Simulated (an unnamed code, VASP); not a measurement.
**Zr10C9 (C2/c) in two plane-wave programs**

One calculation is typed for both programs; each brings its own data sets. How far apart do they land? Of the first pair: The structure shown is the start of the unnamed-code relaxation below; VASP solves that cell, so the two are compared at the walk's first step.

Calculated with the unnamed code; plane waves, with VASP 6.6.1 beside it; PBEsol.

## (1) The structure

Symmetry: C2/c, No. 15, monoclinic system. Conventional cell: a = 16.320 Å, b = 6.684 Å, c = 11.054 Å, α = 90.00°, β = 119.46°, γ = 90.00°. Nearest to Zr lie 6 C at 2.34 to 2.42 Å. Nearest to Zr lie 5 C at 2.25 to 2.40 Å. Nearest to Zr lie 5 C at 2.26 to 2.37 Å. Nearest to Zr lie 5 C at 2.23 to 2.38 Å. Zr has 6 C at 2.34 to 2.41 Å nearest. C has 6 Zr at 2.31 to 2.41 Å nearest. Farther neighbours are not listed.

## (2) the unnamed code: relaxation, PBEsol

The unnamed code runs on its PAW soft_1 files.

The two programs are compared at the cell with which this relaxation starts, whose forces are those of its first step.

input.yaml reads:

```yaml
crystal:
  lattice:
    - [8.1601232, -3.3420596, 0.0]
    - [8.1601232, 3.3420596, 0.0]
    - [-5.4368826, 0.0, 9.6240926]
  atoms:
    - { symbol: Zr, position: [0.47874042, 0.22326917, 0.0526235] }
    - { symbol: Zr, position: [0.96671728, 0.72120405, 0.04361038] }
    - { symbol: Zr, position: [0.33163549, 0.56316682, 0.35149575] }
    - { symbol: Zr, position: [0.66836451, 0.43683318, 0.64850425] }
    - { symbol: Zr, position: [0.03328272, 0.27879595, 0.95638962] }
    - { symbol: Zr, position: [0.8135282, 0.08237162, 0.35528085] }
    - { symbol: Zr, position: [0.37216539, 0.1232572, 0.24970637] }
    - { symbol: Zr, position: [0.1864718, 0.91762838, 0.64471915] }
    - { symbol: Zr, position: [0.72120405, 0.96671728, 0.54361038] }
    - { symbol: Zr, position: [0.52125958, 0.77673083, 0.9473765] }
    - { symbol: Zr, position: [0.8767428, 0.62783461, 0.25029363] }
    - { symbol: Zr, position: [0.08237162, 0.8135282, 0.85528085] }
    - { symbol: Zr, position: [0.22326917, 0.47874042, 0.5526235] }
    - { symbol: Zr, position: [0.43683318, 0.66836451, 0.14850425] }
    - { symbol: Zr, position: [0.77673083, 0.52125958, 0.4473765] }
    - { symbol: Zr, position: [0.56316682, 0.33163549, 0.85149575] }
    - { symbol: Zr, position: [0.1232572, 0.37216539, 0.74970637] }
    - { symbol: Zr, position: [0.91762838, 0.1864718, 0.14471915] }
    - { symbol: Zr, position: [0.27879595, 0.03328272, 0.45638962] }
    - { symbol: Zr, position: [0.62783461, 0.8767428, 0.75029363] }
    - { symbol: C, position: [0.32076233, 0.07616014, 0.84999911] }
    - { symbol: C, position: [0.67923767, 0.92383986, 0.15000089] }
    - { symbol: C, position: [0.82751862, 0.57476831, 0.852301] }
    - { symbol: C, position: [0.02457676, 0.77674012, 0.44982547] }
    - { symbol: C, position: [0.17248138, 0.42523169, 0.147699] }
    - { symbol: C, position: [0.37679134, 0.62320866, 0.75] }
    - { symbol: C, position: [0.52836954, 0.27562981, 0.44882072] }
    - { symbol: C, position: [0.72437019, 0.47163046, 0.05117928] }
    - { symbol: C, position: [0.07616014, 0.32076233, 0.34999911] }
    - { symbol: C, position: [0.42523169, 0.17248138, 0.647699] }
    - { symbol: C, position: [0.22325988, 0.97542324, 0.05017453] }
    - { symbol: C, position: [0.57476831, 0.82751862, 0.352301] }
    - { symbol: C, position: [0.77674012, 0.02457676, 0.94982547] }
    - { symbol: C, position: [0.92383986, 0.67923767, 0.65000089] }
    - { symbol: C, position: [0.47163046, 0.72437019, 0.55117928] }
    - { symbol: C, position: [0.27562981, 0.52836954, 0.94882072] }
    - { symbol: C, position: [0.62320866, 0.37679134, 0.25] }
    - { symbol: C, position: [0.97542324, 0.22325988, 0.55017453] }
basis:
  ecutwfc: 420
  xc_grid: 2
hamiltonian:
  xc: pbesol
  pseudopotentials: { kind: paw, paw: { folder: soft_1 }, xc_functional: pbe }
kpoints:
  mp_grid: { grid: [7, 7, 4] }
scf:
  occupations: { method: fermi_dirac, width: 0.05 }
  max_iter: 150
output:
  forces: true
  stress: true
relax:
  f_tol: 0.01
  max_steps: 60
  cell: {}
checkpoint:
  write: "../pbesol.run"
  compress: false
  write_wavefunctions: false
  write_every: 100000
```

Started as:

```
> dft run input.yaml --threads 4 --pin off --max-ram 6594MiB --backend cpu --events-out ev --progress --plain --runs-dir out
```

Numbers of over 12 decimals in the logs are rounded to 6 here.

What it wrote:

```text
Engine: dft, aarch64-unknown-linux-gnu
Pseudopotentials: kind: paw
Pseudopotential: Zr, paw, valence charge 12, recommended cutoff 420 eV (normal), soft_1/Zr.paw
Pseudopotential: C, paw, valence charge 4, recommended cutoff 420 eV (normal), soft_1/C.paw
Functional definition: PBEsol
  exchange = pbesol_x
  correlation = pbesol_c
Crystal: 38 atoms, lattice volume = 524.929 Å³
Basis set: ecut = 420 eV, 10307 PW (Γ), exchange–correlation on 120×120×150 points (8 copies of the dense FFT grid, shifted against one another)
Bands: 194, of which v1, the nominal top of the filled ones, is band 156 counted from 1 (155 counted from 0)
Symmetry: 4 space group operations
Space group: C2/c (ITA 15), of the structure as read, at distance tolerance 8.1e-5 Å
k-points: 60 of 196
Non-local potential: Zr, projectors of the file, l = 0: 3, l = 1: 2, l = 2: 2, l = 3: 1
Non-local potential: C, projectors of the file, l = 0: 2, l = 1: 2, l = 2: 1
PAW form: soft (Blöchl's): semilocal exchange-correlation on the pseudo side does not see the compensation charge
PAW frozen core: Zr, regenerated for the run's functional, and the local potential with it (the file was generated under x = pbe(κ = 0.804, μ = 0.219515), c = pbe(β = 0.066725))
PAW frozen core: C, regenerated for the run's functional, and the local potential with it (the file was generated under x = pbe(κ = 0.804, μ = 0.219515), c = pbe(β = 0.066725))
PAW one-centre angular grid: Zr, 590 points (default); XC on 64 Gauss nodes
PAW one-centre angular grid: C, 110 points (default); XC on 64 Gauss nodes
Initial density: superposition of atomic densities (chi_scale 0.1, normalization cell, long waves kept (reshape's long-wave potential 0.06 eV rms))
Initial wavefunctions: pseudopotential atomic-orbital guess
Functional: x = pbesol(κ = 0.804, μ = 0.123457), c = pbesol(β = 0.046)
SCF iter   1: F=—  HF=-87059.690218 eV  |F-HF|=—  |Δ(HF+E_count)|=         —  Δρ=7.72e-2  dr2=5.55e1  ethr=3.10e-3  ⟨swp⟩=5.0  Hψ=40286  notcnv=0  defer=1107
preconditioner: auto → Kerker (q_TF=auto, 2.502 Å⁻¹)  [metal: Δε(μ)=0.007 eV  Ē_g=16.652 eV  σ=0.050 eV  W_gap=0.03  n_scr=144 (ndim 8)  ℏωp=26.7 eV  f_vac=0.000  D(μ)=13.89/eV (n_scr^D=94)]
SCF iter   2: F=—  HF=-87048.684690 eV  |F-HF|=—  |Δ(HF+E_count)|=    1.10e1  Δρ=2.53e-2  dr2=3.41e0  ethr=3.10e-3  ⟨swp⟩=3.0  Hψ=19320  notcnv=0  defer=1485
SCF iter   3: F=—  HF=-87048.159611 eV  |F-HF|=—  |Δ(HF+E_count)|=   5.25e-1  Δρ=1.33e-2  dr2=7.15e-1  ethr=1.09e-3  ⟨swp⟩=2.0  Hψ=14655  notcnv=0  defer=1501
SCF iter   4: F=—  HF=-87048.035938 eV  |F-HF|=—  |Δ(HF+E_count)|=   1.24e-1  Δρ=1.63e-3  dr2=3.11e-2  ethr=2.29e-4  ⟨swp⟩=2.2  Hψ=14259  notcnv=0  defer=1501
SCF iter   5: F=—  HF=-87048.031528 eV  |F-HF|=—  |Δ(HF+E_count)|=   4.41e-3  Δρ=5.89e-4  dr2=3.53e-3  ethr=9.96e-6  ⟨swp⟩=2.0  Hψ=15031  notcnv=0  defer=1501
SCF iter   6: F=—  HF=-87048.030841 eV  |F-HF|=—  |Δ(HF+E_count)|=   6.87e-4  Δρ=2.21e-4  dr2=4.57e-4  ethr=1.13e-6  ⟨swp⟩=2.0  Hψ=14603  notcnv=0  defer=1501
SCF iter   7: F=—  HF=-87048.030743 eV  |F-HF|=—  |Δ(HF+E_count)|=   9.85e-5  Δρ=4.53e-5  dr2=1.57e-5  ethr=1.47e-7  ⟨swp⟩=2.0  Hψ=14721  notcnv=0  defer=1501
SCF iter   8: F=—  HF=-87048.031027 eV  |F-HF|=—  |Δ(HF+E_count)|=   2.84e-4  Δρ=1.78e-5  dr2=2.46e-6  ethr=5.02e-9  ⟨swp⟩=2.0  Hψ=16007  notcnv=0  defer=1501
SCF iter   9: F=—  HF=-87048.031027 eV  |F-HF|=—  |Δ(HF+E_count)|=   3.56e-7  Δρ=5.83e-6  dr2=3.34e-7  ethr=7.87e-10  ⟨swp⟩=2.0  Hψ=14723  notcnv=0  defer=1501
SCF iter  10: F=-87048.031027 eV  HF=-87048.031027 eV  |F-HF|=2.39e-9  |Δ(HF+E_count)|=   5.53e-8  Δρ=1.11e-6  dr2=7.07e-9  ethr=3.21e-11  ⟨swp⟩=4.0  Hψ=32967  notcnv=0
SCF 1 converged in 10 iterations: F = -87048.031027 eV  dr2 = 7.07e-9
  greatest PAW one-centre occupation: 0.996 electrons in one spin orbital (limit 2), on the Zr atom at site 17 (counted from 0), in its partial waves of l = 0
relax step   1: F+E_penalty+E_count = -87048.03102680 eV  Δ(F+E_penalty+E_count) = +0.000e0 eV  max|allowed force component| = 5.998e-2 eV/Å  Δτ_max = 0.0000 Å  P = -5.577 GPa  Ω = 524.929 Å³  (10 SCF iters, dr2 threshold 1.00e-7 eV, accepted)
[...]
relax step   5: F+E_penalty+E_count = -87048.29092100 eV  Δ(F+E_penalty+E_count) = -5.506e-4 eV  max|allowed force component| = 3.732e-3 eV/Å  Δτ_max = 0.0023 Å  P = +0.004 GPa  Ω = 510.776 Å³  energy of the carried Pulay correction = +9.032e-3 eV  (6 SCF iters, dr2 threshold 5.62e-8 eV, accepted)
[...]
relax step   6: F+E_penalty+E_count = -87048.28292219 eV  Δ(F+E_penalty+E_count) = +7.999e-3 eV  max|allowed force component| = 3.722e-3 eV/Å  Δτ_max = 0.0000 Å  P = -0.020 GPa  Ω = 510.776 Å³  stress off target by 2.17e-2 GPa  SCF on the basis re-selected at this cell (its energy is not comparable with the rows above)  (4 SCF iters)
basis re-selected at this cell: Δ(F+E_penalty+E_count) = +7.999e-3 eV, ΔP = -0.023 GPa vs the last step (what re-selecting the basis moved, of the pressure what is left beyond the Pulay correction that the steps carried, after the strain that the cell walked since its last selection, with what the two solves' SCF thresholds leave and, on support functions, any second-order correction that the steps lacked; it is no m [...]
SCF converged after 4 iterations
Free energy (F): -87048.282922 eV
Harris-Foulkes:  -87048.282922 eV  (|F-HF|=1.16e-10)
Internal energy: -87048.210222 eV  (E = F + TS)
E sigma→0 (E₀):  -87048.246572 eV
Entropy (-TS):   -0.072701 eV (-1.913 meV/atom)
Fermi energy:    14.717861 eV
--- Per-component energies (eV) ---
  E_band       = -1077.028808
  E_kinetic    = 7887.208214
  E_local      = -11832.239339  (includes V_loc(G=0)·N_el)
  E_nonlocal   = 1925.238890
  E_hartree    = 3852.011799
  E_xc         = -3943.051927
  E_vxc        = -4726.618032  (∫ρ·V_xc dr)
  E_paw        = -59914.605012  (= ΣΔE_a)
  E_vpaw       = -2034.640869  (= ΣTr[D̂ρ^β])
  E_aug_tail   = -0.000247  (compensation charges beyond the density's cutoff)
  E_ewald      = -25026.466828
  E_core_change = 3.694228  (= ΣΔE_core)
  E_smearing   = -0.072701  (= −TS)
  E_closure    = 0.000000  (closes the sum)
  Σ components = -87048.282922   (vs F -87048.282922, Δ=0.00e0)
--- Forces (eV/Å), atoms counted from 1 ---
  atom   1  Zr    -0.00372240     0.00237964     0.00068893
  atom   2  Zr     0.00141780    -0.00118424     0.00104407
  atom   3  Zr     0.00216227    -0.00091800     0.00217207
  atom   4  Zr    -0.00216227     0.00091800    -0.00217207
  atom   5  Zr    -0.00141780     0.00118424    -0.00104407
  atom   6  Zr     0.00350479    -0.00122820    -0.00110359
  atom   7  Zr     0.00073991    -0.00068163    -0.00172651
  atom   8  Zr    -0.00350479     0.00122820     0.00110359
  atom   9  Zr     0.00141780     0.00118424     0.00104407
  atom  10  Zr     0.00372240    -0.00237964    -0.00068893
  atom  11  Zr    -0.00073991    -0.00068163     0.00172651
  atom  12  Zr     0.00350479     0.00122820    -0.00110359
  atom  13  Zr    -0.00372240    -0.00237964     0.00068893
  atom  14  Zr    -0.00216227    -0.00091800    -0.00217207
  atom  15  Zr     0.00372240     0.00237964    -0.00068893
  atom  16  Zr     0.00216227     0.00091800     0.00217207
  atom  17  Zr     0.00073991     0.00068163    -0.00172651
  atom  18  Zr    -0.00350479    -0.00122820     0.00110359
  atom  19  Zr    -0.00141780    -0.00118424    -0.00104407
  atom  20  Zr    -0.00073991     0.00068163     0.00172651
  atom  21  C     -0.00016756    -0.00142268     0.00072919
  atom  22  C      0.00016756     0.00142268    -0.00072919
  atom  23  C      0.00024685     0.00104827    -0.00143086
  atom  24  C     -0.00099301     0.00105149    -0.00024408
[...]
atom  31  C      0.00099301     0.00105149     0.00024408
  atom  32  C      0.00024685    -0.00104827    -0.00143086
  atom  33  C     -0.00099301    -0.00105149    -0.00024408
  atom  34  C      0.00016756    -0.00142268    -0.00072919
  atom  35  C      0.00205583    -0.00062733    -0.00203624
  atom  36  C     -0.00205583    -0.00062733     0.00203624
  atom  37  C      0.00000000    -0.00050585    -0.00000000
  atom  38  C      0.00099301    -0.00105149     0.00024408
  max |Σ_I F_I| component: 1.30e-18 eV/Å
--- Stress (GPa, compression-positive) ---
       -0.020139      -0.000000      -0.002063
       -0.000000      -0.019566       0.000000
       -0.002063       0.000000      -0.018886
  P = ⅓ Tr σ = -0.0195 GPa (-0.195 kbar)
--- Relaxed structure (5 steps of the walk, 4 accepted, 1 SCFs on fresh bases) ---
  F+E_penalty+E_count = -87048.28292219 eV   max|allowed force component| = 3.722e-3 eV/Å   (the final SCF, on the basis selected at the relaxed cell)
  cell:  # Å, volume = 510.7759 Å³
    - [8.086370, -3.311255, -0.00013764]
    - [8.086370, 3.311255, -0.00013764]
    - [-5.387905, 1.9404187572278643e-17, 9.538023]
  atoms:
    - { symbol: Zr, position: [0.478109, 0.223558, 0.052207] }
    - { symbol: Zr, position: [0.967843, 0.721180, 0.044184] }
    - { symbol: Zr, position: [0.331010, 0.564035, 0.351392] }
    - { symbol: Zr, position: [0.668990, 0.435965, 0.648608] }
    - { symbol: Zr, position: [0.032157, 0.278820, 0.955816] }
    - { symbol: Zr, position: [0.814231, 0.081786, 0.354816] }
    - { symbol: Zr, position: [0.372593, 0.123500, 0.249832] }
    - { symbol: Zr, position: [0.185769, 0.918214, 0.645184] }
    - { symbol: Zr, position: [0.721180, 0.967843, 0.544184] }
    - { symbol: Zr, position: [0.521891, 0.776442, 0.947793] }
    - { symbol: Zr, position: [0.876500, 0.627407, 0.250168] }
    - { symbol: Zr, position: [0.081786, 0.814231, 0.854816] }
    - { symbol: Zr, position: [0.223558, 0.478109, 0.552207] }
    - { symbol: Zr, position: [0.435965, 0.668990, 0.148608] }
    - { symbol: Zr, position: [0.776442, 0.521891, 0.447793] }
    - { symbol: Zr, position: [0.564035, 0.331010, 0.851392] }
    - { symbol: Zr, position: [0.123500, 0.372593, 0.749832] }
    - { symbol: Zr, position: [0.918214, 0.185769, 0.145184] }
    - { symbol: Zr, position: [0.278820, 0.032157, 0.455816] }
    - { symbol: Zr, position: [0.627407, 0.876500, 0.750168] }
    - { symbol: C, position: [0.321226, 0.076005, 0.849987] }
    - { symbol: C, position: [0.678774, 0.923995, 0.150013] }
    - { symbol: C, position: [0.827389, 0.574956, 0.852399] }
    - { symbol: C, position: [0.024925, 0.776573, 0.449802] }
    - { symbol: C, position: [0.172611, 0.425044, 0.147601] }
    - { symbol: C, position: [0.376461, 0.623539, 0.750000] }
    - { symbol: C, position: [0.528032, 0.275509, 0.448955] }
    - { symbol: C, position: [0.724491, 0.471968, 0.051045] }
    - { symbol: C, position: [0.076005, 0.321226, 0.349987] }
    - { symbol: C, position: [0.425044, 0.172611, 0.647601] }
    - { symbol: C, position: [0.223427, 0.975075, 0.050198] }
    - { symbol: C, position: [0.574956, 0.827389, 0.352399] }
    - { symbol: C, position: [0.776573, 0.024925, 0.949802] }
    - { symbol: C, position: [0.923995, 0.678774, 0.650013] }
    - { symbol: C, position: [0.471968, 0.724491, 0.551045] }
    - { symbol: C, position: [0.275509, 0.528032, 0.948955] }
    - { symbol: C, position: [0.623539, 0.376461, 0.250000] }
    - { symbol: C, position: [0.975075, 0.223427, 0.550198] }
```

Wall time 15 min (4 threads of Arm Neoverse V1, shared host); peak memory 5.1 GiB.

## (3) VASP: single point, PBEsol, start cell, pair 1

The same cell, functional, mesh and smearing now go to VASP, with its own data sets.

Lines of VASP's logs that name or quote its potential files are left out.

INCAR reads:

```
SYSTEM = Zr10C9
PREC = Accurate
ENCUT = 520
EDIFF = 1E-06
NELM = 120
ISMEAR = -1
SIGMA = 0.05
LREAL = Auto
ALGO = Normal
GGA = PS
NBANDS = 184
LASPH = .TRUE.
LORBIT = 11
LWAVE = .FALSE.
LCHARG = .FALSE.
ISIF = 2
GGA_COMPAT = .FALSE.
KPAR = 4
```

POSCAR reads:

```
Zr10C9
1.0
    8.1601230000     -3.3420600000      0.0000000000
    8.1601230000      3.3420600000      0.0000000000
   -5.4368830000      0.0000000000      9.6240930000
Zr C
20 18
Direct
    0.4787404569      0.2232692058      0.0526234784
    0.9667173597      0.7212040387      0.0436103693
    0.3316355096      0.5631668856      0.3514957202
    0.6683646396      0.4368331144      0.6485042279
    0.0332827895      0.2787959612      0.9563895788
    0.8135282555      0.0823716487      0.3552808041
    0.3721654423      0.1232572093      0.2497063620
    0.1864718937      0.9176283513      0.6447191440
    0.7212041133      0.9667172851      0.5436103693
    0.5212596923      0.7767307942      0.9473764697
    0.8767428653      0.6278346323      0.2502935861
    0.0823717233      0.8135281809      0.8552808041
    0.2232692804      0.4787403823      0.5526234784
    0.4368331890      0.6683645650      0.1485042279
    0.7767308688      0.5212596177      0.4473764697
    0.5631669602      0.3316354350      0.8514957202
    0.1232572839      0.3721653677      0.7497063620
    0.9176284259      0.1864718191      0.1447191439
    0.2787960358      0.0332827149      0.4563895788
    0.6278347069      0.8767427907      0.7502935861
    0.3207623627      0.0761601565      0.8499990857
    0.6792377864      0.9238398435      0.1500008624
    0.8275187508      0.5747682768      0.8523009649
    0.0245768347      0.7767400965      0.4498254277
    0.1724813983      0.4252317232      0.1476989832
    0.3767914847      0.6232085899      0.7499999740
    0.5283695541      0.2756298519      0.4488206837
    0.7243702227      0.4716305205      0.0511792644
    0.0761602311      0.3207622881      0.3499990857
    0.4252317978      0.1724813237      0.6476989832
    0.2232599781      0.9754232399      0.0501745204
    0.5747683514      0.8275186762      0.3523009649
    0.7767401711      0.0245767601      0.9498254277
    0.9238399181      0.6792377118      0.6500008624
    0.4716305951      0.7243701481      0.5511792644
    0.2756299265      0.5283694795      0.9488206837
    0.6232086645      0.3767914101      0.2499999740
    0.9754233145      0.2232599035      0.5501745204
```

KPOINTS reads:

```
Automatic mesh
0
Gamma
7 7 4
0 0 0
```

The projector-augmented-wave data sets are Zr_sv and C (PBE family, release 64).

Started as:

```
> mpirun -np 4 vasp_std
```

What it wrote:

```text
[banner, memory and clock lines left out]
running    4 mpi-ranks, on    1 nodes
[...]
|                                                                             |
|               ----> ADVICE to this user running VASP <----                  |
|                                                                             |
|     You enforced a specific xc type in the INCAR file but a different       |
|     [... a line on the potential file left out ...]
|     I HOPE YOU KNOW WHAT YOU ARE DOING!                                     |
|                                                                             |

 LDA part: xc-table for (Slater+PW92), standard interpolation
 POSCAR, INCAR and KPOINTS ok, starting setup
[...]
entering main loop
       N       E                     dE             d eps       ncg     rms          rms(c)
DAV:   1     0.324451529877E+04    0.32445E+04   -0.16381E+05 22080   0.171E+03
DAV:   2    -0.731788065513E+02   -0.33177E+04   -0.32103E+04 24832   0.506E+02
DAV:   3    -0.423238615624E+03   -0.35006E+03   -0.34402E+03 32184   0.132E+02
DAV:   4    -0.452919261592E+03   -0.29681E+02   -0.29598E+02 32024   0.331E+01
[...]
DAV:  14    -0.389706528636E+03    0.66905E-05   -0.32841E-05 28624   0.115E-02    0.707E-03
DAV:  15    -0.389706530291E+03   -0.16547E-05   -0.26355E-06 16768   0.516E-03    0.238E-03
DAV:  16    -0.389706529899E+03    0.39180E-06   -0.74016E-07 13904   0.235E-03
   1 F= -.38970653E+03 E0= -.38966966E+03  d E =-.737459E-01
```

OUTCAR, selected parts (step 3):

```text
  Total      -17.5033031    -17.5775368    -17.3645441      0.0000000      0.0000000     -0.0807700
  in kB      -53.4231929    -53.6497674    -52.9996758      0.0000000      0.0000000     -0.2465244
  external PRESSURE =     -53.3575453 kB  Pullay stress =       0.0000000 kB

 POSITION                                       TOTAL-FORCE (eV/Angst)
 -----------------------------------------------------------------------------------
      5.44238     -0.85380      0.50645        -0.013518      0.025518     -0.023989
     13.53654     -0.82052      0.41971        -0.023636     -0.033912     -0.043937
      5.39066      0.77379      3.38283        -0.053089     -0.038510      0.040773
      5.49271     -0.77379      6.24127         0.053089      0.038510     -0.040773
     -2.65318      0.82052      9.20438         0.023636      0.033912      0.043937
      5.37903     -2.44357      3.41926        -0.045463      0.030688      0.015935
      2.68509     -0.83187      2.40320         0.032787     -0.004542      0.021586
      5.50433      2.44357      6.20484         0.045463     -0.030688     -0.015935
     10.81810      0.82052      5.23176        -0.023636      0.033912     -0.043937
      5.44099      0.85380      9.11764         0.013518     -0.025518      0.023989
     10.91672     -0.83187      2.40885        -0.032787     -0.004542     -0.021586
      2.66059      2.44357      8.23130        -0.045463     -0.030688      0.015935
      2.72394      0.85380      5.31850        -0.013518     -0.025518     -0.023989
      8.21115      0.77379      1.42922         0.053089     -0.038510     -0.040773
[...]
-----------------------------------------------------------------------------------
    total drift:                               -0.019136      0.009636      0.004155

  FREE ENERGIE OF THE ION-ELECTRON SYSTEM (eV)
  ---------------------------------------------------
  free  energy   TOTEN  =      -389.7065298993 eV

  energy  without entropy=     -389.6327839584  energy(sigma->0) =     -389.66965693

[... 2 further parts left out ...]
[key lines of the parts left out:]
E-fermi :   9.1823
```

The run ends at a pressure of -5.34 GPa, with forces up to 0.077 eV/Å.

[end of part 1 of 2]

[Lines on the potential files, build, host, timing and source positions are cut from VASP's logs without a mark.]

[Logs are printed without paths, hosts, clocks, repeated set-up lines and the standing remarks that a program may print on its own settings, such as how far it seeks lower states.]

[Hosts, paths, dates, database ids (printed as entryN), source tags and the programs' standing remarks are cut or masked in the printed files.]

[VASP runs that did not converge can be left out without a line of their own.]
